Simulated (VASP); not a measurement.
A run of VASP 6.6.1:

The input INCAR:

```
SYSTEM = Li2Ca
ALGO = Normal
EDIFF = 1E-7
ENCUT = 520
GGA = PE
ISIF = 2
ISMEAR = 1
LASPH = .TRUE.
LCHARG = .FALSE.
LREAL = .FALSE.
LWAVE = .FALSE.
NBANDS = 25
NELM = 100
PREC = Accurate
SIGMA = 0.15
```

Contents of KPOINTS:

```
k-points
0
G
  5 5 5
  0 0 0
```

File POSCAR:

```
Li2Ca
1.0
    0.0000000000      4.5148455777      4.5148455777
    4.5148455777      0.0000000000      4.5148455777
    4.5148455777      4.5148455777      0.0000000000
Li Ca
4 2
Direct
    0.6250000000      0.6250000000      0.6250000000
    0.1250000000      0.6250000000      0.6250000000
    0.6250000000      0.6250000000      0.1250000000
    0.6250000000      0.1250000000      0.6250000000
    0.0000000000      0.0000000000      0.0000000000
    0.2500000000      0.2500000000      0.2500000000
```

Potentials or basis: VASP PAW PBE potentials, release 64 (Li_sv, Ca_sv).

Run with:

```console
$ cat potpaw_PBE.64/Li_sv/POTCAR potpaw_PBE.64/Ca_sv/POTCAR > POTCAR
$ mpirun -np 1 vasp_std > vasp.out
```

Hardware: 1 thread of AMD EPYC 7R13 Processor (Zen 3), on a shared host.

Question: Estimate the wall time of this run.

Answer: Run time: 70 s on 1 thread of AMD EPYC 7R13 Processor (Zen 3) (shared host), peak memory 0.29 GiB. Counts: scf iterations 16, k points 10.
